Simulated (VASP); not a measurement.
# CaCd2Au4 (I4/mmm) in VASP: a series of runs, part 2 of 2

VASP 6.6.1. The steps go on from the part before.

### Step 4. Single point, PBEsol

This run uses another cell than the first one, of 19.73 Å³/atom.

Contents of INCAR:

```
PREC     = Accurate       # precision mode
ENCUT    = 520            # plane-wave cutoff, eV
EDIFF    = 1E-6           # SCF threshold, eV
ISMEAR   = 0              # smearing method
SIGMA    = 0.1            # smearing width, eV
LREAL    = False          # projectors in reciprocal space
LASPH    = True           # aspherical terms in the spheres
NELM     = 80             # most SCF steps
ALGO     = Fast           # electronic algorithm
ISIF     = 2              # what is computed and relaxed
LWAVE    = False          # write WAVECAR
LCHARG   = True           # write CHGCAR
GGA      = PS             # functional
LELF     = True           # ELF
LVHAR    = True         
NBANDS   = 48             # bands
```

Contents of KPOINTS:

```
regular mesh
0
Gamma
  10 10 10
```

Contents of POSCAR:

```
CaCd2Au4
1.0
   -3.5476593848      3.5476593848      2.7431493190
    3.5476593848     -3.5476593848      2.7431493190
    3.5476593848      3.5476593848     -2.7431493190
Ca Cd Au
1 2 4
Direct
    0.0000000000      0.0000000000      0.0000000000
    0.2500000000      0.7500000000      0.5000000000
    0.7500000000      0.2500000000      0.5000000000
    0.3033868918      0.3033868918      0.6067737836
    0.6966131082      0.6966131082      0.3932262164
    0.6966131082      0.3033868918      0.0000000000
    0.3033868918      0.6966131082      0.0000000000
```

Potentials or basis: VASP PAW PBE potentials, release 64 (Ca_sv, Cd, Au).

The run is started by

```sh
$ cat potpaw_PBE.64/Ca_sv/POTCAR potpaw_PBE.64/Cd/POTCAR potpaw_PBE.64/Au/POTCAR > POTCAR
$ mpirun -np 1 vasp_std > vasp.out
```

OUTCAR:

```text
PREC = Accurate
   ENCUT = 520
   EDIFF = 1E-6
   ISMEAR = 0
   LREAL = False
   LASPH = True
   NELM = 80
   ISIF = 2
   GGA = PS

 ion  position               nearest neighbor table
   1  0.000  0.000  0.000-   4 3.04   5 3.04   7 3.04   6 3.04   6 3.38   7 3.38   6 3.38   7 3.38
                             5 3.38   4 3.38   4 3.38   5 3.38
   2  0.250  0.750  0.500-   3 2.74   3 2.74   5 2.91   4 2.91   7 2.91   7 2.91   6 2.91   6 2.91
                             4 2.91   5 2.91
   3  0.750  0.250  0.500-   2 2.74   2 2.74   5 2.91   4 2.91   6 2.91   6 2.91   7 2.91   7 2.91
                             4 2.91   5 2.91
   4  0.303  0.303  0.607-   6 2.79   7 2.79   2 2.91   3 2.91   2 2.91   3 2.91   5 2.94   5 2.94
                             1 3.04   1 3.38   1 3.38
   5  0.697  0.697  0.393-   6 2.79   7 2.79   2 2.91   3 2.91   2 2.91   3 2.91   4 2.94   4 2.94
                             1 3.04   1 3.38   1 3.38
   6  0.697  0.303  0.000-   4 2.79   5 2.79   3 2.91   3 2.91   2 2.91   2 2.91   7 2.94   7 2.94
                             1 3.04   1 3.38   1 3.38
   7  0.303  0.697  0.000-   4 2.79   5 2.79   2 2.91   2 2.91   3 2.91   3 2.91   6 2.94   6 2.94
                             1 3.04   1 3.38   1 3.38

  LATTYP: Found a body centered tetragonal cell.
 ALAT       =     7.0953187696
 C/A-ratio  =     0.7732279290

[... 202 lines left out ...]
      2     -15.8692      2.00000
      3     -15.8692      2.00000
      4     -15.8423      2.00000
      5      -3.8567      2.00000
      6      -3.4548      2.00000
[... 1213 lines left out ...]
     47      10.2928      0.00000
     48      11.7121      0.00000

 [... further k-points ...]

------------------------ aborting loop because EDIFF is reached ----------------------------------------

  FORCE on cell =-STRESS in cart. coord.  units (eV):
  Direction    XX          YY          ZZ          XY          YZ          ZX
  --------------------------------------------------------------------------------------
  -------------------------------------------------------------------------------------
  Total        0.2086221      0.2086221      0.2892895      0.0000000      0.0000000     -0.0000000
  in kB        2.4203466      2.4203466      3.3562162      0.0000000      0.0000000     -0.0000000
  external PRESSURE =       2.7323032 kB  Pullay stress =       0.0000000 kB

 VOLUME and BASIS-vectors are now :
 -----------------------------------------------------------------------------
  energy-cutoff  :      520.00
  volume of cell :      138.10
      direct lattice vectors                 reciprocal lattice vectors
    -3.547659385  3.547659385  2.743149319     0.000000000  0.140937995  0.182272251
     3.547659385 -3.547659385  2.743149319     0.140937995  0.000000000  0.182272251
     3.547659385  3.547659385 -2.743149319     0.140937995  0.140937995  0.000000000

 POSITION                                       TOTAL-FORCE (eV/Angst)
 -----------------------------------------------------------------------------------
      0.00000      0.00000      0.00000        -0.000000      0.000000      0.000000
      3.54766     -0.00000      1.37157        -0.000000      0.000000      0.000000
     -0.00000      3.54766      1.37157        -0.000000      0.000000      0.000000
      2.15263      2.15263      0.00000         0.014227      0.014227      0.000000
      1.39503      1.39503      2.74315        -0.014227     -0.014227     -0.000000
     -1.39503      1.39503      2.74315         0.014227     -0.014227     -0.000000
      1.39503     -1.39503      2.74315        -0.014227      0.014227      0.000000
 -----------------------------------------------------------------------------------
    total drift:                                0.000000      0.000000     -0.000000

  FREE ENERGIE OF THE ION-ELECTRON SYSTEM (eV)
  ---------------------------------------------------
  free  energy   TOTEN  =       -23.2773610967 eV

  energy  without entropy=      -23.2645870701  energy(sigma->0) =      -23.27097408
```

Run time: 14 min. Hardware: 1 thread of Intel Xeon 6975P-C (Granite Rapids), shared host; peak memory 0.74 GiB.

What came out:

```yaml
Free_energy: -23.2774 eV
Pressure: 0.3 GPa
Largest_force: 0.020 eV/Å
Band_gap_on_the_k_mesh: zero (bands 39 and 40 overlap by 1.61 eV)
```

Forces on the atoms (eV/Å):
```
Ca   0.000  0.000  0.000
Cd   0.000  0.000  0.000
Cd   0.000  0.000  0.000
Au   0.014  0.014  0.000
Au  -0.014 -0.014  0.000
Au   0.014 -0.014  0.000
Au  -0.014  0.014  0.000
```

Caveat: the PAW data sets were made with another functional, which shifts forces and pressure a little; spin-orbit coupling is left out, which moves the levels of the heavy elements.

### Step 5. Summary

```tsv
cell	k mesh	gap on the mesh (eV)	pressure (GPa)	largest force (eV/Å)
a = 5.782 Å, angles 103.3, 103.3, 122.6°, 7 atoms, atomic positions A	4 × 4 × 4	none	-2.8	0.04
a = 5.718 Å, angles 103.3, 103.3, 122.7°, 7 atoms, atomic positions B	8 × 8 × 8	none	0.3	0.01
a = 5.718 Å, angles 103.3, 103.3, 122.7°, 7 atoms, atomic positions B	10 × 10 × 10	none	0.3	0.02
```

Alike in all rows: task single point; level PBEsol; potentials or basis VASP PAW PBE potentials, release 64 (Ca_sv, Cd, Au); no spin polarisation; cutoff (eV) 520; smearing gaussian 0.1 eV.

Caveats: the PAW data sets were made with another functional, which shifts forces and pressure a little; spin-orbit coupling is left out, which moves the levels of the heavy elements.

Total energies depend on the potentials used, so only differences within one code and one set of settings carry meaning.
